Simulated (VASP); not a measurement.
# La15Al16 (a cell with a defect) in VASP: single point with PBEsol

Aim: the single point of La15Al16 (a cell with a defect) with PBEsol.

All numbers are computed with VASP 6.6.1; they aren't measurements. Logs are shortened: lines on timing, memory, paths and dates and some standing lists are left out, and cuts for length are marked.

### 1 The cell of the first run

The cell holds a defect, 31 atoms: a = 9.535 Å, b = 9.535 Å, c = 10.952 Å, α = 107.80°, β = 107.80°, γ = 107.33°.

### 2 Single point, PBEsol

INCAR reads:

```
PREC = Accurate
ENCUT = 400
EDIFF = 1E-6
ISMEAR = 0
SIGMA = 0.05
LREAL = Auto
LASPH = T
NELM = 200
ALGO = Normal
ISIF = 2
LWAVE = F
LCHARG = F
GGA = PS
NBANDS = 128
GGA_COMPAT = F
LMAXMIX = 6
```

KPOINTS reads:

```
Automatic mesh
0
Gamma
  3 3 3
```

POSCAR reads:

```
La15Al16
1.0
    0.0000000000      7.6808967525      5.6494295213
    0.0000000000     -7.6808967525      5.6494295213
    9.3826891802      0.0000000000     -5.6494295213
Al La
16 15
Direct
    0.7220080858      0.5290294107      0.5010374965
    0.2200183373      0.0279163914      0.4979347287
    0.2258893379      0.5251319073      0.0010212452
    0.7221131918      0.0268353236     -0.0010514845
    0.2760725208      0.4736456521      0.5033272511
    0.7796815990      0.9772547304      0.5033272511
    0.7804453914      0.4716723656      0.0031230831
    0.2814507175      0.9726776917      0.0031230831
    0.7494894901      0.2507198919      0.5004001827
    0.2475179507      0.7521201624      0.5028910675
    0.2463143875      0.2411816773     -0.0120534676
    0.7500673271      0.7496696564      0.0017796798
   -0.0003197093      0.5009106925      0.5004001827
    0.5007709051      0.0053731168      0.5028910675
    0.4967648550      0.4916321448     -0.0120534676
    0.0021100234      0.0017123527      0.0017796798
    0.9511079298      0.1193329804      0.3204409103
    0.9566170809      0.6180910271      0.8247081079
    0.4541046326      0.1168661686      0.8209708011
    0.5455608553      0.3823855622      0.6782296108
    0.0458440486      0.8826687555      0.6782296108
    0.0636230766      0.3948576661      0.1836769815
    0.5388193154      0.8700539050      0.1836769815
    0.6198375071      0.7845918105      0.6544293176
    0.1314967401      0.2955272030      0.6770239432
    0.1309571313      0.7960000815      0.1769572128
    0.6330394353      0.2960115707      0.1790510060
    0.3723185333      0.2149918743      0.3270351132
    0.8620432389      0.7047165799      0.3270351132
    0.8703142075      0.2033124985      0.8247080764
    0.3713955778      0.7043938689      0.8247080764
```

Potentials or basis: VASP PAW PBE potentials, release 64 (Al, La).

Command:

```console
$ cat potpaw_PBE.64/Al/POTCAR potpaw_PBE.64/La/POTCAR > POTCAR
$ mpirun -np 1 vasp_std > vasp.out
```

OUTCAR:

```text
PREC = Accurate
   ENCUT = 400
   EDIFF = 1E-6
   ISMEAR = 0
   LREAL = Auto
   LASPH = T
   NELM = 200
   ISIF = 2
   GGA = PS

 ion  position               nearest neighbor table
   1  0.722  0.529  0.501-  13 2.74   9 2.74  24 3.10  27 3.22  28 3.22  29 3.22  18 3.24  21 3.29
                            20 3.29
   2  0.220  0.028  0.498-  14 2.73  10 2.73  26 3.21  25 3.21  19 3.23  17 3.23  21 3.30  20 3.30
                            29 3.31  28 3.31
   3  0.226  0.525  0.001-  15 2.74  11 2.74  22 3.19  23 3.19  25 3.21  18 3.24  26 3.26  31 3.29
                            30 3.29
   4  0.722  0.027  0.999-  12 2.74  16 2.74  17 3.19  19 3.22  27 3.23  31 3.27  30 3.27  24 3.41
                            23 3.44  22 3.44
   5  0.276  0.474  0.503-  13 2.72  10 2.75  22 3.17  24 3.19  28 3.19  31 3.19  20 3.22  25 3.25
                            17 3.30
   6  0.780  0.977  0.503-   9 2.72  14 2.75  23 3.17  24 3.19  29 3.19  30 3.19  21 3.22  25 3.25
                            17 3.30
   7  0.780  0.472  0.003-  15 2.73  12 2.75  30 3.22  22 3.25  20 3.25  29 3.25  26 3.27  27 3.27
                            18 3.30  19 3.30
   8  0.281  0.973  0.003-  11 2.73  16 2.75  31 3.22  23 3.25  21 3.25  28 3.25  26 3.27  27 3.27
                            18 3.30  19 3.30
   9  0.749  0.251  0.500-   6 2.72   1 2.74  14 2.81  13 2.83  28 3.37  17 3.38  20 3.38  25 3.38
[... 31 lines left out ...]
  25  0.131  0.296  0.677-   2 3.21   3 3.21   6 3.25   5 3.25  17 3.35  13 3.38   9 3.38  30 3.41
                            31 3.41  15 3.49  11 3.49
  26  0.131  0.796  0.177-   2 3.21   3 3.26   7 3.27   8 3.27  18 3.31  16 3.37  12 3.37  29 3.49
                            28 3.49
  27  0.633  0.296  0.179-   1 3.22   4 3.23   7 3.27   8 3.27  19 3.36  28 3.39  29 3.39  15 3.42
                            11 3.42
  28  0.372  0.215  0.327-   5 3.19   1 3.22   8 3.25  20 3.30   2 3.31   9 3.37  27 3.39  14 3.40
                            26 3.49
  29  0.862  0.705  0.327-   6 3.19   1 3.22   7 3.25  21 3.30   2 3.31  13 3.37  27 3.39  10 3.40
                            26 3.49
  30  0.870  0.203  0.825-   6 3.19   7 3.22   4 3.27   3 3.29  11 3.33  16 3.36  22 3.37  25 3.41
                            24 3.49
  31  0.371  0.704  0.825-   5 3.19   8 3.22   4 3.27   3 3.29  15 3.33  12 3.36  23 3.37  25 3.41
                            24 3.49

  LATTYP: Found a face centered orthorhombic cell.
 ALAT       =    11.2988590426
 B/A-ratio  =     1.3595880298
 C/A-ratio  =     1.6608206448

  Lattice vectors:

 A1 = (   9.3826891802,  -7.6808967525,   0.0000000000)
 A2 = (   9.3826891802,   0.0000000000,   5.6494295213)
 A3 = (   0.0000000000,  -7.6808967525,   5.6494295213)

Analysis of symmetry for initial positions (statically):
=====================================================================
 Subroutine PRICEL returns:
 Original cell was already a primitive cell.

 Routine SETGRP: Setting up the symmetry group for a
 face centered orthorhombic supercell.
[... 178 lines left out ...]
   EFERMI =   0.00;   METHOD = LEGACY
   ISMEAR =     0;   SIGMA  =   0.05  broadening in eV -4-tet -1-fermi 0-gaus
   EFERMI_NEDOS =   21; number of points for ismear=-14 and -15
   IALGO  =     38    algorithm
   IMIX   =      4    mixing-type and parameters
     AMIX     =   0.40;   BMIX     =  1.00
     AMIX_MAG =   1.60;   BMIX_MAG =  1.00
  volume/ion in A,a.u.               =      26.27       177.26
  Fermi-wavevector in a.u.,A,eV,Ry     =   1.046992  1.978528 14.914605  1.096193
  Thomas-Fermi vector in A             =   2.181854
   LORBIT       =      0    0 simple, 1 ext, 2 COOP (PROOUT), +10 PAW based schemes
   GGA     = PS    functional components
   LHFCALC =     F    Hartree Fock is set to
   AEXX    =    0.0000 exact exchange contribution
   IVDW    =     0    specifies the selected vdW correction
   LEPSILON=     F    determine dielectric tensor
   LRPA    =     F    only Hartree local field effects (RPA)
 non-spin polarized calculation
 Gauss-broadening in eV      SIGMA  =   0.05
  energy-cutoff  :      400.00
  volume of cell :      814.28
 maximum number of plane-waves:     14829
 NGX is ok and might be reduce to    64
   NGX = 31   NGY = 31   NGZ = 35

 number of electron     212.9999997 magnetization

 Free energy of the ion-electron system (eV)
  ---------------------------------------------------
  ext. energy  EPLUGINS =         0.00000000
  ---------------------------------------------------
  free energy    TOTEN  =      -156.46915589 eV

  energy without entropy =     -156.44909333  energy(sigma->0) =     -156.45912461

 E-fermi :   7.5384     XC(G=0):  -9.8838

 val. band max:        7.5313124346   @ k =   0.3333  -0.0000   0.3333
 cond. band min:       7.5406276954   @ k =  -0.3333   0.3333   0.0000
 fundamental gap:      0.0093152608
 Fermi energy:         7.5383610656

 k-point     1 :       0.0000    0.0000    0.0000
  band No.  band energies     occupation
      1     -25.1328      2.00000
      2     -25.0705      2.00000
      3     -25.0648      2.00000
      4     -25.0277      2.00000
      5     -25.0139      2.00000
      6     -24.9857      2.00000
[... 1199 lines left out ...]
    117       8.3281      0.00000
    118       8.3570      0.00000
 [bands above 118 left out]

------------------------ aborting loop because EDIFF is reached ----------------------------------------

  FORCE on cell =-STRESS in cart. coord.  units (eV):
  Direction    XX          YY          ZZ          XY          YZ          ZX
  --------------------------------------------------------------------------------------
  -------------------------------------------------------------------------------------
  Total       -4.0822595     -1.0855852     -2.1634806     -1.8601440      0.0000000      0.0000000
  in kB       -8.0322523     -2.1359971     -4.2568637     -3.6600186      0.0000000      0.0000000
  external PRESSURE =      -4.8083710 kB  Pullay stress =       0.0000000 kB

 VOLUME and BASIS-vectors are now :
 -----------------------------------------------------------------------------
  energy-cutoff  :      400.00
  volume of cell :      814.28
      direct lattice vectors                 reciprocal lattice vectors
     0.000000000  7.680896752  5.649429521     0.053289626  0.065096566  0.088504511
     0.000000000 -7.680896752  5.649429521     0.053289626 -0.065096566  0.088504511
     9.382689180  0.000000000 -5.649429521     0.106579253  0.000000000  0.000000000

 POSITION                                       TOTAL-FORCE (eV/Angst)
 -----------------------------------------------------------------------------------
      4.70108      1.48225      4.23707        -0.005273      0.000849      0.000000
      4.67197      1.47552     -1.41236        -0.002145      0.001814     -0.000000
      0.00958     -2.29845      4.23707        -0.003291     -0.002113     -0.000000
      9.37282      5.34036     -1.41236        -0.005571     -0.000769      0.000000
      4.72256     -1.51754      1.39197        -0.000734     -0.000660     -0.005637
      4.72256     -1.51754      7.08218        -0.000734     -0.000660      0.005637
[... 23 lines left out ...]
      7.73798      5.12317      1.40625         0.001160     -0.010559     -0.001718
      7.73798     -2.55773      1.41847         0.001160     -0.010559      0.001718
 -----------------------------------------------------------------------------------
    total drift:                                0.001876      0.000007      0.000006

  FREE ENERGIE OF THE ION-ELECTRON SYSTEM (eV)
  ---------------------------------------------------
  free  energy   TOTEN  =      -156.4691558917 eV

  energy  without entropy=     -156.4490933285  energy(sigma->0) =     -156.45912461
```

stdout:

```text
POSCAR found type information on POSCAR AlLa
 POSCAR found :  2 types and      31 ions
 scaLAPACK will be used
 -----------------------------------------------------------------------------
|                                                                             |
|                                                                             |
|     You enforced a specific xc type in the INCAR file but a different       |
|     I HOPE YOU KNOW WHAT YOU ARE DOING!                                     |
|                                                                             |
 -----------------------------------------------------------------------------

 LDA part: xc-table for (Slater+PW92), standard interpolation
 POSCAR, INCAR and KPOINTS ok, starting setup
 FFT: planning ... GRIDC
 FFT: planning ... GRID_SOFT
 FFT: planning ... GRID
 WAVECAR not read
 entering main loop
```

Run time: 30 min. Hardware: 1 thread of Intel Xeon 6975P-C (Granite Rapids), shared host; peak memory 0.89 GiB.

Results:

* Free energy: -156.4692 eV
* Pressure: -0.5 GPa
* Largest force: 0.015 eV/Å
* Band gap on the k mesh: zero (an odd number of electrons rules out a gap without spin polarisation)

Forces on the atoms (eV/Å):
```
Al  -0.005  0.001  0.000
Al  -0.002  0.002  0.000
Al  -0.003 -0.002  0.000
Al  -0.006 -0.001  0.000
Al  -0.001 -0.001 -0.006
Al  -0.001 -0.001  0.006
Al   0.000  0.004 -0.001
Al   0.000  0.004  0.001
Al   0.002  0.001 -0.009
Al   0.005 -0.003  0.007
Al   0.005  0.004  0.002
Al   0.007 -0.002  0.000
Al   0.002  0.001  0.009
Al   0.005 -0.003 -0.007
Al   0.005  0.004 -0.002
Al   0.007 -0.002  0.000
La  -0.007  0.010  0.000
La  -0.005  0.012  0.000
La  -0.002  0.008  0.000
La   0.001  0.006 -0.004
La   0.001  0.006  0.004
La   0.004  0.002  0.001
La   0.004  0.002 -0.001
La   0.002 -0.008  0.000
La  -0.002  0.002  0.000
La   0.007 -0.004  0.000
La  -0.001 -0.015  0.000
La  -0.012 -0.002 -0.001
La  -0.012 -0.002  0.001
La   0.001 -0.011 -0.002
La   0.001 -0.011  0.002
```

Caveat: the PAW data sets were made with another functional, which shifts forces and pressure a little; spin-orbit coupling is left out, which moves the levels of the heavy elements.
